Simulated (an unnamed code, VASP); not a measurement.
# MnAs in two plane-wave programs

One calculation is typed for both programs; each brings its own data sets and cutoff. How far apart do they land? The cell comes out of the VASP series on this material, whose earlier steps may have relaxed, scaled or displaced it; both programs get it as it stands.

Program: the unnamed code. Level of theory: plane waves, with VASP 6.6.1 beside it; relaxation of cell and atoms at PBE with D3(BJ), DFT+U. Results are calculated unless marked as measured.

## Step 1: Set-up

Symmetry: P6_3/mmc, No. 194, hexagonal system. Conventional cell: a = 3.762 Å, b = 3.762 Å, c = 5.971 Å, α = 90.00°, β = 90.00°, γ = 120.00°. Nearest to Mn lie 6 As at 2.64 Å. Nearest to As lie 6 Mn at 2.64 Å. Farther neighbours are not listed.

As a file:

```xyz
4
Lattice="3.7619 0.0000 0.0000 -1.8810 3.2579 0.0000 0.0000 0.0000 5.9710" Properties=species:S:1:pos:R:3 pbc="T T T"
Mn    0.0000    0.0000    0.0000
Mn    0.0000    0.0000    2.9855
As    0.0000    2.1719    1.4928
As    1.8810    1.0860    4.4783
```

## Step 2: VASP: relaxation of cell and atoms, PBE with D3(BJ), DFT+U

The relaxed volume is the usual yardstick between codes: its relative difference is about their pressure difference at one cell divided by the bulk modulus.

Lines of VASP's logs that name or quote its potential files are left out.

INCAR

```
SYSTEM = MnAs
PREC = Accurate
ENCUT = 400
EDIFF = 1E-06
NELM = 100
ISMEAR = 0
SIGMA = 0.05
LREAL = .FALSE.
ALGO = Normal
GGA = PE
IVDW = 12
NBANDS = 26
ISPIN = 2
MAGMOM = 4 4 0 0
LDAU = .TRUE.
LDAUTYPE = 2
LDAUL = 2 -1
LDAUU = 3 0
LDAUJ = 0 0
LDAUPRINT = 1
LASPH = .TRUE.
LMAXMIX = 4
LORBIT = 11
LWAVE = .FALSE.
LCHARG = .FALSE.
KPAR = 4
IBRION = 2
NSW = 60
ISIF = 3
EDIFFG = -0.01
```

POSCAR

```
MnAs
1.0
    3.7619062128      0.0000000000      0.0000000000
   -1.8809531064      3.2579063469      0.0000000000
    0.0000000000      0.0000000000      5.9710216440
Mn As
2 2
Direct
    0.0000000000      0.0000000000      0.0000000000
    0.0000000000      0.0000000000      0.5000000000
    0.3333333333      0.6666666667      0.2500000000
    0.6666666667      0.3333333333      0.7500000000
```

KPOINTS

```
Automatic mesh
0
Gamma
6 6 4
0 0 0
```

Potentials, in the order of the species: Mn_pv and As (PBE family, release 64).

The run is started by

```bash
mpirun -np 4 vasp_std
```

Numbers of over 12 decimals in the logs are rounded to 6 here.

Log:

```text
[banner, memory and clock lines left out]
running    4 mpi-ranks, on    1 nodes
 distrk:  each k-point on    1 cores,    4 groups
 distr:  one band on    1 cores,    1 groups

 POSCAR found type information on POSCAR MnAs
 POSCAR found :  2 types and       4 ions
 LDA part: xc-table for (Slater+PW92), standard interpolation
 POSCAR, INCAR and KPOINTS ok, starting setup
 FFT: planning ... GRIDC
 FFT: planning ... GRID_SOFT
 FFT: planning ... GRID
 WAVECAR not read
 entering main loop
       N       E                     dE             d eps       ncg     rms          rms(c)
DAV:   1     0.293964868824E+03    0.29396E+03   -0.17726E+04  2456   0.123E+03
DAV:   2    -0.801146953316E+01   -0.30198E+03   -0.29087E+03  2210   0.360E+02
DAV:   3    -0.253645421535E+02   -0.17353E+02   -0.16921E+02  2548   0.926E+01
DAV:   4    -0.257302669086E+02   -0.36572E+00   -0.36456E+00  2412   0.129E+01
DAV:   5    -0.257349797447E+02   -0.47128E-02   -0.47120E-02  2494   0.172E+00    0.152E+01
DAV:   6    -0.256177881176E+02    0.11719E+00   -0.29889E+01  2350   0.569E+01    0.195E+01
DAV:   7    -0.247882532509E+02    0.82953E+00   -0.56145E+00  2294   0.273E+01    0.737E+00
DAV:   8    -0.248809674699E+02   -0.92714E-01   -0.44806E-01  2540   0.504E+00    0.432E+00
DAV:   9    -0.248479752658E+02    0.32992E-01   -0.96319E-02  2462   0.286E+00    0.177E+00
DAV:  10    -0.248794794079E+02   -0.31504E-01   -0.29258E-02  2394   0.189E+00    0.472E-01
DAV:  11    -0.248817266750E+02   -0.22473E-02   -0.55178E-03  2478   0.504E-01    0.126E-01
DAV:  12    -0.248818842746E+02   -0.15760E-03   -0.52396E-04  2286   0.179E-01    0.704E-02
DAV:  13    -0.248819399850E+02   -0.55710E-04   -0.10834E-04  2614   0.775E-02    0.418E-02
DAV:  14    -0.248819466505E+02   -0.66654E-05   -0.17429E-05  2318   0.339E-02    0.280E-02
DAV:  15    -0.248819518175E+02   -0.51670E-05   -0.44785E-06  2070   0.196E-02    0.728E-03
DAV:  16    -0.248819516972E+02    0.12031E-06   -0.25292E-06  1770   0.929E-03
   1 F= -.26254900E+02 E0= -.26254278E+02  d E =-.262549E+02  mag=     7.9928
 curvature:   0.00 expect dE= 0.000E+00 dE for cont linesearch  0.000E+00
 trial: gam= 0.00000 g(F)=  0.154E-46 g(S)=  0.475E-06 ort = 0.000E+00 (trialstep = 0.100E+01)
 search vector abs. value=  0.475E-06
 reached required accuracy - stopping structural energy minimisation
```

Hardware: 4 MPI ranks of Intel Xeon Platinum 8259CL at 2.50GHz (Skylake/Cascade Lake), shared host.

From OUTCAR (step 2):

```text
ion  position               nearest neighbor table
   1  0.000  0.000  0.000-   3 2.64   4 2.64   3 2.64   4 2.64   4 2.64   3 2.64   2 2.99   2 2.99

  LATTYP: Found a hexagonal cell.
 ALAT       =     3.7619062128
 C/A-ratio  =     1.5872329894

 Subroutine GETGRP returns: Found 24 space group operations
 (whereof 12 operations were pure point group operations)

The static configuration has the point symmetry D_3d.
 The point group associated with its full space group is D_6h.

 Found     21 irreducible k-points:

   k-points           NKPTS =     21   k-points in BZ     NKDIM =     21   number of bands    NBANDS=     26

   dimension x,y,z NGX =    28 NGY =   28 NGZ =   40
   dimension x,y,z NGXF=    56 NGYF=   56 NGZF=   80

   ENCUT  =  400.0 eV  29.40 Ry    5.42 a.u.   6.13  6.13  9.74*2*pi/ulx,y,z

   NELECT =      36.0000    total number of electrons

 k-points in reciprocal lattice and weights: Automatic mesh
   0.00000000  0.00000000  0.00000000       0.007
   0.16666667  0.00000000  0.00000000       0.042
   0.33333333 -0.00000000  0.00000000       0.042
   0.50000000 -0.00000000  0.00000000       0.021
   0.16666667  0.16666667  0.00000000       0.042
   0.33333333  0.16666667  0.00000000       0.083
   0.33333333  0.33333333  0.00000000       0.014
   0.00000000  0.00000000  0.25000000       0.014
   0.16666667  0.00000000  0.25000000       0.083
[...]
0.33333333  0.16666667  0.50000000       0.083
   0.33333333  0.33333333  0.50000000       0.014

atom =   1  type =  1  l = 2

 onsite density matrix

spin component  1

  0.9044 -0.0000  0.0000  0.0214  0.0000
 -0.0000  0.8861 -0.0000 -0.0000  0.0214
  0.0000 -0.0000  0.9206  0.0000 -0.0000
  0.0214 -0.0000  0.0000  0.8861 -0.0000
  0.0000  0.0214 -0.0000 -0.0000  0.9044

spin component  2

  0.0763  0.0000  0.0000 -0.0639 -0.0000
  0.0000  0.1190  0.0000 -0.0000 -0.0639
  0.0000  0.0000  0.0528  0.0000 -0.0000
 -0.0639 -0.0000  0.0000  0.1190  0.0000
 -0.0000 -0.0639 -0.0000  0.0000  0.0763

 occupancies and eigenvectors

  o =  0.0302  v =  0.0000  0.0000  0.0000  0.0000  0.0000 -0.0000  0.5844  0.0000 -0.0000  0.8115      0.0000  0.0000  0.0000  0.0000  0.0000  0.0000  0.0000  0.0000  0.0000  0.0000
  o =  0.0302  v =  0.0000  0.0000  0.0000  0.0000  0.0000 -0.8115 -0.0000  0.0000 -0.5844 -0.0000      0.0000  0.0000  0.0000  0.0000  0.0000  0.0000  0.0000  0.0000  0.0000  0.0000
  o =  0.0528  v =  0.0000  0.0000  0.0000  0.0000  0.0000 -0.0000  0.0000 -1.0000 -0.0000  0.0000      0.0000  0.0000  0.0000  0.0000  0.0000  0.0000  0.0000  0.0000  0.0000  0.0000
  o =  0.1651  v =  0.0000  0.0000  0.0000  0.0000  0.0000  0.0000 -0.8115 -0.0000 -0.0000  0.5844      0.0000  0.0000  0.0000  0.0000  0.0000  0.0000  0.0000  0.0000  0.0000  0.0000
  o =  0.1651  v =  0.0000  0.0000  0.0000  0.0000  0.0000 -0.5844 -0.0000 -0.0000  0.8115  0.0000      0.0000  0.0000  0.0000  0.0000  0.0000  0.0000  0.0000  0.0000  0.0000  0.0000
  o =  0.8720  v =  0.0000 -0.8345  0.0000 -0.0000  0.5510  0.0000  0.0000  0.0000  0.0000  0.0000      0.0000  0.0000  0.0000  0.0000  0.0000  0.0000  0.0000  0.0000  0.0000  0.0000
  o =  0.8720  v =  0.5510  0.0000 -0.0000 -0.8345 -0.0000  0.0000  0.0000  0.0000  0.0000  0.0000      0.0000  0.0000  0.0000  0.0000  0.0000  0.0000  0.0000  0.0000  0.0000  0.0000
  o =  0.9185  v =  0.0000  0.5510  0.0000 -0.0000  0.8345  0.0000  0.0000  0.0000  0.0000  0.0000      0.0000  0.0000  0.0000  0.0000  0.0000  0.0000  0.0000  0.0000  0.0000  0.0000
  o =  0.9185  v = -0.8345  0.0000 -0.0000 -0.5510 -0.0000  0.0000  0.0000  0.0000  0.0000  0.0000      0.0000  0.0000  0.0000  0.0000  0.0000  0.0000  0.0000  0.0000  0.0000  0.0000
  o =  0.9206  v =  0.0000  0.0000 -1.0000  0.0000  0.0000  0.0000  0.0000  0.0000  0.0000  0.0000      0.0000  0.0000  0.0000  0.0000  0.0000  0.0000  0.0000  0.0000  0.0000  0.0000

atom =   2  type =  1  l = 2

 onsite density matrix

spin component  1

  0.9044  0.0000 -0.0000 -0.0214  0.0000
  0.0000  0.8861  0.0000 -0.0000 -0.0214
 -0.0000  0.0000  0.9206  0.0000 -0.0000
 -0.0214 -0.0000  0.0000  0.8861  0.0000
  0.0000 -0.0214 -0.0000  0.0000  0.9044

spin component  2

  0.0763 -0.0000  0.0000  0.0639 -0.0000
 -0.0000  0.1190 -0.0000 -0.0000  0.0639
  0.0000 -0.0000  0.0528 -0.0000 -0.0000
  0.0639 -0.0000 -0.0000  0.1190 -0.0000
 -0.0000  0.0639 -0.0000 -0.0000  0.0763

 occupancies and eigenvectors

  o =  0.0302  v =  0.0000  0.0000  0.0000  0.0000  0.0000 -0.0000 -0.5844  0.0000  0.0000  0.8115      0.0000  0.0000  0.0000  0.0000  0.0000  0.0000  0.0000  0.0000  0.0000  0.0000
  o =  0.0302  v =  0.0000  0.0000  0.0000  0.0000  0.0000 -0.8115  0.0000  0.0000  0.5844 -0.0000      0.0000  0.0000  0.0000  0.0000  0.0000  0.0000  0.0000  0.0000  0.0000  0.0000
  o =  0.0528  v =  0.0000  0.0000  0.0000  0.0000  0.0000  0.0000  0.0000  1.0000 -0.0000 -0.0000      0.0000  0.0000  0.0000  0.0000  0.0000  0.0000  0.0000  0.0000  0.0000  0.0000
  o =  0.1651  v =  0.0000  0.0000  0.0000  0.0000  0.0000  0.0000  0.8115 -0.0000  0.0000  0.5844      0.0000  0.0000  0.0000  0.0000  0.0000  0.0000  0.0000  0.0000  0.0000  0.0000
  o =  0.1651  v =  0.0000  0.0000  0.0000  0.0000  0.0000 -0.5844  0.0000 -0.0000 -0.8115  0.0000      0.0000  0.0000  0.0000  0.0000  0.0000  0.0000  0.0000  0.0000  0.0000  0.0000
  o =  0.8720  v = -0.0000  0.8345  0.0000 -0.0000  0.5510  0.0000  0.0000  0.0000  0.0000  0.0000      0.0000  0.0000  0.0000  0.0000  0.0000  0.0000  0.0000  0.0000  0.0000  0.0000
  o =  0.8720  v =  0.5510  0.0000  0.0000  0.8345  0.0000  0.0000  0.0000  0.0000  0.0000  0.0000      0.0000  0.0000  0.0000  0.0000  0.0000  0.0000  0.0000  0.0000  0.0000  0.0000
  o =  0.9185  v =  0.0000  0.5510 -0.0000 -0.0000 -0.8345  0.0000  0.0000  0.0000  0.0000  0.0000      0.0000  0.0000  0.0000  0.0000  0.0000  0.0000  0.0000  0.0000  0.0000  0.0000
  o =  0.9185  v =  0.8345 -0.0000  0.0000 -0.5510  0.0000  0.0000  0.0000  0.0000  0.0000  0.0000      0.0000  0.0000  0.0000  0.0000  0.0000  0.0000  0.0000  0.0000  0.0000  0.0000
  o =  0.9206  v =  0.0000 -0.0000 -1.0000 -0.0000  0.0000  0.0000  0.0000  0.0000  0.0000  0.0000      0.0000  0.0000  0.0000  0.0000  0.0000  0.0000  0.0000  0.0000  0.0000  0.0000

 average (electrostatic) potential at core
       1 -69.0789       2 -69.0789       3 -48.2388       4 -48.2388

 E-fermi :   6.2656

 spin component 1
 k-point     1 :       0.0000    0.0000    0.0000
  band No.  band energies     occupation
    ...
     15       1.8321      1.00000
     16       1.8321      1.00000
     17       2.4067      1.00000
     18       2.4067      1.00000
     19       3.4928      1.00000
     20       6.8462      0.00000
     21       6.8462      0.00000
     22       7.3866      0.00000
     23       8.2960      0.00000
     24       8.2960      0.00000
    ...

 k-point     2 :       0.1667    0.0000    0.0000
  band No.  band energies     occupation
    ...
     17       2.3139      1.00000
     18       2.3986      1.00000
     19       3.4712      1.00000
     20       4.8943      1.00000
     21       6.1143      0.99999
     22       6.6828      0.00000
     23       7.5834      0.00000
     24       8.3799      0.00000
     25      11.0042      0.00000
     26      11.7948      0.00000

 k-point     3 :       0.3333   -0.0000    0.0000
  band No.  band energies     occupation
    ...
     18       2.3839      1.00000
     19       3.1276      1.00000
     20       3.3681      1.00000
     21       4.8294      1.00000
     22       4.9588      1.00000
     23       7.0463      0.00000
     24       8.4408      0.00000
     25      10.4705      0.00000
     26      11.0872      0.00000

 k-point     4 :       0.5000   -0.0000    0.0000
  band No.  band energies     occupation
    ...
     19       2.5172      1.00000
     20       3.0211      1.00000
     21       3.9554      1.00000
     22       4.3933      1.00000
     23       6.0816      1.00000
     24       8.4572      0.00000
     25      10.3783      0.00000
     26      10.4511      0.00000

 k-point     5 :       0.1667    0.1667    0.0000
  band No.  band energies     occupation
    ...
     17       2.2284      1.00000
     18       2.3792      1.00000
     19       3.4584      1.00000
     20       3.5068      1.00000
     21       4.3045      1.00000
     22       6.8132      0.00000
     23       6.8790      0.00000
     24       7.4590      0.00000
     25      10.6532      0.00000
     26      12.3493      0.00000

 k-point     6 :       0.3333    0.1667    0.0000
  band No.  band energies     occupation
    ...
     18       2.4524      1.00000
     19       2.6360      1.00000
     20       3.2319      1.00000
     21       3.6383      1.00000
     22       5.1883      1.00000
     23       6.2998      0.16677
     24       6.7243      0.00000
     25       9.2866      0.00000
     26      11.9255      0.00000

 Edisp (eV)   -1.37295

  Total       0.00435     0.00435    -0.00124    -0.00000     0.00000     0.00000
  in kB       0.09527     0.09527    -0.02718    -0.00000     0.00000     0.00000
  external pressure =        0.05 kB  Pullay stress =        0.00 kB

  energy-cutoff  :      400.00
  volume of cell :       73.18
      direct lattice vectors                 reciprocal lattice vectors
     3.761906213  0.000000000  0.000000000     0.265822682  0.153472797  0.000000000
    -1.880953106  3.257906347  0.000000000     0.000000000  0.306945594  0.000000000
     0.000000000  0.000000000  5.971021644     0.000000000  0.000000000  0.167475528

 POSITION                                       TOTAL-FORCE (eV/Angst)
 -----------------------------------------------------------------------------------
      0.00000      0.00000      0.00000        -0.000000      0.000000     -0.000000
      0.00000      0.00000      2.98551        -0.000000      0.000000     -0.000000
     -0.00000      2.17194      1.49276         0.000000      0.000000     -0.000000
      1.88095      1.08597      4.47827        -0.000000     -0.000000      0.000000
 -----------------------------------------------------------------------------------
    total drift:                               -0.000000      0.000000     -0.000000

  FREE ENERGIE OF THE ION-ELECTRON SYSTEM (eV)
  ---------------------------------------------------
  free  energy   TOTEN  =       -26.2549003568 eV

  energy  without entropy=      -26.2536556776  energy(sigma->0) =      -26.25427802

 reached required accuracy - stopping structural energy minimisation

 total charge
# of ion       s       p       d       tot
------------------------------------------
    1        0.277   6.230   4.925  11.432
    2        0.277   6.230   4.925  11.432
    3        1.242   1.534   0.032   2.807
    4        1.242   1.534   0.032   2.807
--------------------------------------------------
tot          3.038  15.528   9.912  28.478

 magnetization (x)
# of ion       s       p       d       tot
------------------------------------------
    1        0.049   0.033   4.050   4.131
    2        0.049   0.033   4.050   4.131
    3        0.020  -0.226   0.009  -0.197
    4        0.020  -0.226   0.009  -0.197
--------------------------------------------------
tot          0.137  -0.386   8.118   7.869

[... 6 further parts left out ...]
```

The magnetic state follows from one typed start and may not be the lowest. A U on the itinerant d states of such a compound is hard to justify; it moves the bands at the Fermi level and favours large moments.

[end of part 1 of 2]

[Lines on the potential files, build, host, timing and source positions are cut from VASP's logs without a mark.]

[Logs are printed without paths, hosts, clocks, repeated set-up lines and the standing remarks that a program may print on its own settings, such as how far it seeks lower states.]

[Hosts, paths, dates, database ids (printed as entryN), source tags and the programs' standing remarks are cut or masked in the printed files.]
